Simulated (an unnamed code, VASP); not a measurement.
## BN in two plane-wave programs

One calculation is typed for both programs; each brings its own data sets. How far apart do they land? The cell is taken from a series of runs on this material, whose earlier steps may have relaxed, scaled, displaced or heated it; both programs get it as it stands.

Method: plane waves, with VASP 6.6.1 beside it; r2SCAN, in the unnamed code.

## Step 1: The starting structure

It takes space group P6_3/mmc (No. 194, hexagonal). Conventional cell: a = 2.501 Å, b = 2.501 Å, c = 6.888 Å, α = 90.00°, β = 90.00°, γ = 120.00°. B has 3 N at 1.44 Å nearest. Nearest to N lie 3 B at 1.44 Å. Farther neighbours and most contacts between anions are not listed.

## Step 2: VASP: zone-centre phonons, r2SCAN

Second derivatives magnify differences that forces hide, and they need a tight electronic threshold.

Lines of VASP's logs that name or quote its potential files are left out.

File INCAR:

```
SYSTEM = BN
PREC = Accurate
ENCUT = 660
EDIFF = 1E-08
NELM = 120
ISMEAR = 0
SIGMA = 0.01
LREAL = .FALSE.
ALGO = Normal
METAGGA = R2SCAN
LASPH = .TRUE.
NBANDS = 14
LORBIT = 11
LWAVE = .FALSE.
LCHARG = .FALSE.
ISIF = 2
IBRION = 6
NFREE = 2
POTIM = 0.015
NSW = 1
GGA_COMPAT = .FALSE.
EFERMI = MIDGAP
LMIXTAU = .TRUE.
KPAR = 2
```

File POSCAR:

```
BN
1.0
    2.5008985982      0.0000000000      0.0000000000
   -1.2504492991      2.1658417183      0.0000000000
    0.0000000000      0.0000000000      6.8877375782
B N
2 2
Direct
    0.3333333333      0.6666666667      0.2500000000
    0.6666666667      0.3333333333      0.7500000000
    0.3333333333      0.6666666667      0.7500000000
    0.6666666667      0.3333333333      0.2500000000
```

File KPOINTS:

```
Automatic mesh
0
Gamma
12 12 4
0 0 0
```

Potentials, in the order of the species: B and N (PBE family, release 64).

Command:

```
> mpirun -np 2 vasp_std
```

Numbers of over 12 decimals in the logs are rounded to 6 here.

The log of the run:

```text
[banner, memory and clock lines left out]
running    2 mpi-ranks, on    1 nodes
 distrk:  each k-point on    1 cores,    2 groups
 distr:  one band on    1 cores,    1 groups

 POSCAR found type information on POSCAR B N
 POSCAR found :  2 types and       4 ions
|                                                                             |
|               ----> ADVICE to this user running VASP <----                  |
|                                                                             |
|     You enforced a specific xc type in the INCAR file but a different       |
|     [... a line on the potential file left out ...]
|     I HOPE YOU KNOW WHAT YOU ARE DOING!                                     |
|                                                                             |

 LDA part: xc-table for (None), standard interpolation
 POSCAR, INCAR and KPOINTS ok, starting setup
 FFT: planning ... GRIDC
 FFT: planning ... GRID_SOFT
 FFT: planning ... GRID
 WAVECAR not read
 entering main loop
       N       E                     dE             d eps       ncg     rms          rms(c)
DAV:   1     0.653361196632E+02    0.65336E+02   -0.94024E+03  1596   0.130E+03
DAV:   2    -0.416902374157E+02   -0.10703E+03   -0.96075E+02  2208   0.292E+02
DAV:   3    -0.466995926753E+02   -0.50094E+01   -0.49759E+01  2112   0.660E+01
DAV:   4    -0.467454972666E+02   -0.45905E-01   -0.45889E-01  1890   0.645E+00
DAV:   5    -0.467460354195E+02   -0.53815E-03   -0.53779E-03  2088   0.689E-01    0.110E+01
DAV:   6    -0.404918982848E+02    0.62541E+01   -0.52274E+00  1992   0.192E+01    0.575E+00
DAV:   7    -0.381082286888E+02    0.23837E+01   -0.75704E-01  1878   0.869E+00    0.291E+00
DAV:   8    -0.403496880982E+02   -0.22415E+01   -0.14437E+00  1746   0.107E+01    0.190E+00
DAV:   9    -0.388382188591E+02    0.15115E+01   -0.47917E-01  1596   0.818E+00    0.283E-01
DAV:  10    -0.385960217897E+02    0.24220E+00   -0.63430E-02  1668   0.284E+00    0.220E-01
DAV:  11    -0.385306122959E+02    0.65409E-01   -0.18067E-02  1608   0.142E+00    0.170E-01
DAV:  12    -0.384672287748E+02    0.63384E-01   -0.30090E-02  1596   0.176E+00    0.129E-01
DAV:  13    -0.385807331599E+02   -0.11350E+00   -0.30371E-02  1596   0.158E+00    0.718E-02
DAV:  14    -0.385993552868E+02   -0.18622E-01   -0.31621E-03  1602   0.705E-01    0.285E-02
[...]
DAV:  19    -0.386009960850E+02   -0.12605E-05   -0.44782E-07  1824   0.751E-03    0.107E-03
DAV:  20    -0.386009963939E+02   -0.30889E-06   -0.51371E-08  1746   0.284E-03    0.205E-04
DAV:  21    -0.386009963068E+02    0.87159E-07   -0.61054E-09  1452   0.110E-03    0.267E-04
DAV:  22    -0.386009964293E+02   -0.12252E-06   -0.14490E-08  1552   0.130E-03    0.215E-04
DAV:  23    -0.386009963817E+02    0.47616E-07   -0.10937E-09  1248   0.391E-04    0.147E-04
DAV:  24    -0.386009964326E+02   -0.50924E-07   -0.11729E-09   894   0.349E-04    0.586E-05
DAV:  25    -0.386009963824E+02    0.50193E-07   -0.53907E-10   882   0.276E-04    0.777E-06
DAV:  26    -0.386009963911E+02   -0.87136E-08   -0.55547E-11   834   0.852E-05
   1 F= -.38600996E+02 E0= -.38600996E+02  d E =0.000000E+00
[... from here on, the cycles between the ionic steps are left out ...]
   2 F= -.38596291E+02 E0= -.38596291E+02  d E =0.000000E+00
   3 F= -.38596291E+02 E0= -.38596291E+02  d E =0.000000E+00
   4 F= -.38599374E+02 E0= -.38599374E+02  d E =0.000000E+00
   5 F= -.38599374E+02 E0= -.38599374E+02  d E =0.000000E+00
   6 F= -.38596287E+02 E0= -.38596287E+02  d E =0.000000E+00
   7 F= -.38596287E+02 E0= -.38596287E+02  d E =0.000000E+00
   8 F= -.38599362E+02 E0= -.38599362E+02  d E =0.000000E+00
 Finite differences progress:
  Degree of freedom:   4/  4
  Displacement:        1/  2
  Total:               7/  8
 bond charge predicted
       N       E                     dE             d eps       ncg     rms          rms(c)
DAV:   1    -0.386000130041E+02   -0.65088E-03   -0.33861E+00  1932   0.144E+01    0.241E-01
DAV:   2    -0.385924829813E+02    0.75300E-02   -0.21933E-02  2322   0.159E+00    0.167E-01
DAV:   3    -0.385870792754E+02    0.54037E-02   -0.15993E-02  1956   0.149E+00    0.718E-02
DAV:   4    -0.385929071167E+02   -0.58278E-02   -0.12972E-02  1944   0.130E+00    0.283E-02
DAV:   5    -0.385989253447E+02   -0.60182E-02   -0.38010E-03  1932   0.726E-01    0.135E-02
DAV:   6    -0.385993213010E+02   -0.39596E-03   -0.13940E-04  2316   0.135E-01    0.546E-03
DAV:   7    -0.385993539516E+02   -0.32651E-04   -0.21072E-05  2022   0.545E-02    0.284E-03
DAV:   8    -0.385993599141E+02   -0.59625E-05   -0.40315E-06  2136   0.283E-02    0.117E-03
DAV:   9    -0.385993619558E+02   -0.20417E-05   -0.15044E-06  2010   0.142E-02    0.608E-04
DAV:  10    -0.385993619386E+02    0.17224E-07   -0.22627E-07  2256   0.568E-03    0.241E-04
DAV:  11    -0.385993620654E+02   -0.12682E-06   -0.13396E-07  1980   0.442E-03    0.152E-04
DAV:  12    -0.385993621512E+02   -0.85825E-07   -0.36533E-08  1998   0.231E-03    0.888E-05
DAV:  13    -0.385993621450E+02    0.62685E-08   -0.26420E-09  1998   0.713E-04
   9 F= -.38599362E+02 E0= -.38599362E+02  d E =0.000000E+00
 Finite differences progress:
  Degree of freedom:   4/  4
  Displacement:        2/  2
  Total:               8/  8
```

OUTCAR, selected parts (step 2):

```text
ion  position               nearest neighbor table
   1  0.333  0.667  0.250-   4 1.44   4 1.44   4 1.44
   2  0.667  0.333  0.750-   3 1.44   3 1.44   3 1.44
   3  0.333  0.667  0.750-   2 1.44   2 1.44   2 1.44
   4  0.667  0.333  0.250-   1 1.44   1 1.44   1 1.44

  LATTYP: Found a hexagonal cell.
 ALAT       =     2.5008985982
 C/A-ratio  =     2.7541050977

 Subroutine GETGRP returns: Found 24 space group operations
 (whereof 12 operations were pure point group operations)

The static configuration has the point symmetry D_3d.
 The point group associated with its full space group is D_6h.

 Found     57 irreducible k-points:

   k-points           NKPTS =     57   k-points in BZ     NKDIM =     57   number of bands    NBANDS=     14

   dimension x,y,z NGX =    24 NGY =   24 NGZ =   60
   dimension x,y,z NGXF=    48 NGYF=   48 NGZF=  120

   ENCUT  =  660.0 eV  48.51 Ry    6.96 a.u.   5.24  5.24 14.43*2*pi/ulx,y,z

   NELECT =      16.0000    total number of electrons

 k-points in reciprocal lattice and weights: Automatic mesh
   0.00000000  0.00000000  0.00000000       0.002
   0.08333333  0.00000000  0.00000000       0.010
   0.16666667  0.00000000  0.00000000       0.010
   0.25000000 -0.00000000  0.00000000       0.010
   0.33333333  0.00000000  0.00000000       0.010
   0.41666667  0.00000000  0.00000000       0.010
   0.50000000 -0.00000000  0.00000000       0.005
   0.08333333  0.08333333  0.00000000       0.010
   0.16666667  0.08333333  0.00000000       0.021
[...]
0.33333333  0.25000000  0.50000000       0.021
   0.33333333  0.33333333  0.50000000       0.003

 average (electrostatic) potential at core
       1 -30.8001       2 -30.8005       3 -68.1185       4 -68.1186

 E-fermi :   4.2018

 k-point     1 :       0.0000    0.0000    0.0000
  band No.  band energies     occupation
    ...
      4      -2.6766      2.00000
      5       0.3887      2.00000
      6       0.3887      2.00000
      7       0.4155      2.00000
      8       0.4155      2.00000
      9       7.1192      0.00000
     10      12.3190      0.00000
     11      14.0808      0.00000
     12      14.0808      0.00000
     13      14.1782      0.00000
    ...

 k-point     2 :       0.0833    0.0000    0.0000
  band No.  band energies     occupation
    ...
      4      -2.4992      2.00000
      5      -0.1990      2.00000
      6      -0.1776      2.00000
      7       0.1168      2.00000
      8       0.1468      2.00000
      9       7.3728      0.00000
     10      12.2796      0.00000
     11      13.9137      0.00000
     12      14.1008      0.00000
     13      14.7077      0.00000
    ...

 k-point     3 :       0.1667    0.0000    0.0000
  band No.  band energies     occupation
    ...
      4      -1.9782      2.00000
      5      -1.6880      2.00000
      6      -1.6622      2.00000
      7      -0.5449      2.00000
      8      -0.5088      2.00000
      9       8.0487      0.00000
     10      12.0239      0.00000
     11      13.5107      0.00000
     12      13.9810      0.00000
     13      14.0259      0.00000
    ...

  Total        0.1630100      0.1630100     -0.0445189      0.0000000     -0.0000000      0.0000000
  in kB        7.0004395      7.0004395     -1.9118595      0.0000000     -0.0000000      0.0000000
  external PRESSURE =       4.0296732 kB  Pullay stress =       0.0000000 kB

  energy-cutoff  :      660.00
  volume of cell :       37.31
      direct lattice vectors                 reciprocal lattice vectors
     2.500898598  0.000000000  0.000000000     0.399856276  0.230857129  0.000000000
    -1.250449299  2.165841718  0.000000000     0.000000000  0.461714257  0.000000000
     0.000000000  0.000000000  6.887737578     0.000000000  0.000000000  0.145185555

 POSITION                                       TOTAL-FORCE (eV/Angst)
 -----------------------------------------------------------------------------------
     -0.00000      1.44389      1.72193        -0.000000      0.000000      0.012170
      1.25045      0.72195      5.16580         0.000000     -0.000000     -0.214055
     -0.00000      1.44389      5.15080        -0.000000      0.000000      0.217735
      1.25045      0.72195      1.72193        -0.000000     -0.000000     -0.015850
 -----------------------------------------------------------------------------------
    total drift:                                0.000000     -0.000000      0.000525

  FREE ENERGIE OF THE ION-ELECTRON SYSTEM (eV)
  ---------------------------------------------------
  free  energy   TOTEN  =       -38.5993621450 eV

  energy  without entropy=      -38.5993621450  energy(sigma->0) =      -38.59936214

 Eigenvectors and eigenvalues of the dynamical matrix
 ----------------------------------------------------

   1 f  =   40.937077 THz   257.215239 2PiTHz 1365.513894 cm-1   169.302069 meV
             X         Y         Z           dx          dy          dz
     -0.000000  1.443894  1.721934    -0.530996   -0.000002    0.000000
      1.250449  0.721947  5.165803     0.530996    0.000002    0.000000
     -0.000000  1.443894  5.165803    -0.466951   -0.000002   -0.000000
      1.250449  0.721947  1.721934     0.466951    0.000002    0.000000

   2 f  =   40.937077 THz   257.215239 2PiTHz 1365.513894 cm-1   169.302069 meV
             X         Y         Z           dx          dy          dz
     -0.000000  1.443894  1.721934     0.000002   -0.530996    0.000000
      1.250449  0.721947  5.165803    -0.000002    0.530996   -0.000000
     -0.000000  1.443894  5.165803     0.000002   -0.466951   -0.000000
      1.250449  0.721947  1.721934    -0.000002    0.466951    0.000000

   3 f  =   40.934506 THz   257.199088 2PiTHz 1365.428152 cm-1   169.291439 meV
             X         Y         Z           dx          dy          dz
     -0.000000  1.443894  1.721934     0.531193   -0.000000   -0.000000
      1.250449  0.721947  5.165803     0.531193   -0.000000   -0.000000
     -0.000000  1.443894  5.165803    -0.466727    0.000000    0.000000
      1.250449  0.721947  1.721934    -0.466727    0.000000   -0.000000

   4 f  =   40.934506 THz   257.199088 2PiTHz 1365.428152 cm-1   169.291439 meV
             X         Y         Z           dx          dy          dz
     -0.000000  1.443894  1.721934     0.000000    0.531193   -0.000000
      1.250449  0.721947  5.165803     0.000000    0.531193    0.000000
     -0.000000  1.443894  5.165803    -0.000000   -0.466727   -0.000000
      1.250449  0.721947  1.721934    -0.000000   -0.466727    0.000000

   5 f  =   24.735918 THz   155.420359 2PiTHz  825.101425 cm-1   102.299493 meV
             X         Y         Z           dx          dy          dz
     -0.000000  1.443894  1.721934    -0.000000    0.000000    0.530552
      1.250449  0.721947  5.165803     0.000000   -0.000000   -0.530552
     -0.000000  1.443894  5.165803     0.000000   -0.000000    0.467455
      1.250449  0.721947  1.721934    -0.000000    0.000000   -0.467455

   6 f  =   23.217215 THz   145.878065 2PiTHz  774.442938 cm-1    96.018644 meV
             X         Y         Z           dx          dy          dz
     -0.000000  1.443894  1.721934    -0.000000   -0.000000   -0.531109
      1.250449  0.721947  5.165803     0.000000    0.000000   -0.531109
     -0.000000  1.443894  5.165803     0.000000    0.000000    0.466823
      1.250449  0.721947  1.721934    -0.000000   -0.000000    0.466823

   7 f  =    2.803044 THz    17.612046 2PiTHz   93.499491 cm-1    11.592454 meV
             X         Y         Z           dx          dy          dz
     -0.000000  1.443894  1.721934    -0.000000   -0.000000   -0.467455
      1.250449  0.721947  5.165803     0.000000    0.000000    0.467455
     -0.000000  1.443894  5.165803     0.000000    0.000000    0.530552
      1.250449  0.721947  1.721934    -0.000000   -0.000000   -0.530552

   8 f  =    1.216120 THz     7.641109 2PiTHz   40.565405 cm-1     5.029467 meV
             X         Y         Z           dx          dy          dz
     -0.000000  1.443894  1.721934     0.466950    0.000880    0.000000
      1.250449  0.721947  5.165803    -0.466950   -0.000880    0.000000
     -0.000000  1.443894  5.165803    -0.530995   -0.001000    0.000000
      1.250449  0.721947  1.721934     0.530995    0.001000    0.000000

   9 f  =    1.216120 THz     7.641109 2PiTHz   40.565405 cm-1     5.029467 meV
             X         Y         Z           dx          dy          dz
     -0.000000  1.443894  1.721934    -0.000880    0.466950    0.000000
      1.250449  0.721947  5.165803     0.000880   -0.466950    0.000000
     -0.000000  1.443894  5.165803     0.001000   -0.530995    0.000000
      1.250449  0.721947  1.721934    -0.001000    0.530995    0.000000

  10 f/i=    0.001974 THz     0.012401 2PiTHz    0.065835 cm-1     0.008163 meV
             X         Y         Z           dx          dy          dz
     -0.000000  1.443894  1.721934    -0.430471    0.180357    0.000000
      1.250449  0.721947  5.165803    -0.430471    0.180357    0.000000
     -0.000000  1.443894  5.165803    -0.489929    0.205269    0.000000
      1.250449  0.721947  1.721934    -0.489929    0.205269    0.000000

  11 f/i=    0.001974 THz     0.012401 2PiTHz    0.065835 cm-1     0.008163 meV
             X         Y         Z           dx          dy          dz
     -0.000000  1.443894  1.721934     0.180357    0.430471    0.000000
      1.250449  0.721947  5.165803     0.180357    0.430471    0.000000
     -0.000000  1.443894  5.165803     0.205269    0.489929    0.000000
      1.250449  0.721947  1.721934     0.205269    0.489929    0.000000

  12 f/i=    0.003044 THz     0.019123 2PiTHz    0.101521 cm-1     0.012587 meV
             X         Y         Z           dx          dy          dz
     -0.000000  1.443894  1.721934    -0.000000   -0.000000    0.466823
      1.250449  0.721947  5.165803    -0.000000   -0.000000    0.466823
     -0.000000  1.443894  5.165803    -0.000000   -0.000000    0.531109
      1.250449  0.721947  1.721934    -0.000000   -0.000000    0.531109

 ELASTIC MODULI CONTR FROM IONIC RELAXATION (kBar)
 Direction    XX          YY          ZZ          XY          YZ          ZX
 --------------------------------------------------------------------------------
 XX        -309.3781    309.3781      0.0000      0.0000      0.0000      0.0000
 YY         309.3781   -309.3781     -0.0000     -0.0000      0.0000      0.0000
 ZZ           0.0000     -0.0000     -0.0000     -0.0000      0.0000      0.0000
 XY           0.0000     -0.0000     -0.0000   -309.3781      0.0000      0.0000
 YZ           0.0000      0.0000      0.0000      0.0000      0.0000      0.0000
 ZX           0.0000      0.0000      0.0000      0.0000      0.0000      0.0000
 --------------------------------------------------------------------------------

 total charge
# of ion       s       p       d       tot
------------------------------------------
    1        0.746   1.406   0.000   2.152
    2        0.746   1.406   0.000   2.152
    3        1.235   2.820   0.000   4.055
    4        1.235   2.820   0.000   4.055
--------------------------------------------------
tot          3.962   8.453   0.000  12.415

[... 3 further parts left out ...]
```

CONTCAR:

```
BN
   1.00000000000000
     2.5008985982000000    0.0000000000000000    0.0000000000000000
    -1.2504492991000000    2.1658417182999998    0.0000000000000000
     0.0000000000000000    0.0000000000000000    6.8877375782000003
  B               N
     2     2
Direct
     0.3333333332999970    0.6666666667000030    0.2500000000000000
     0.6666666667000030    0.3333333332999970    0.7500000000000000
     0.3333333332999970    0.6666666667000029    0.7478222166815014
     0.6666666667000030    0.3333333332999970    0.2500000000000000
```

Levels, forces or a CONTCAR printed for this step are those of its last displaced cell, not of the structure at rest.

[end of part 1 of 2]

[Lines on the potential files, build, host, timing and source positions are cut from VASP's logs without a mark.]

[Logs are printed without paths, hosts, clocks, repeated set-up lines and the standing remarks that a program may print on its own settings, such as how far it seeks lower states.]

[Hosts, paths, dates, database ids (printed as entryN), source tags and the programs' standing remarks are cut or masked in the printed files.]

[VASP runs that did not converge can be left out without a line of their own.]
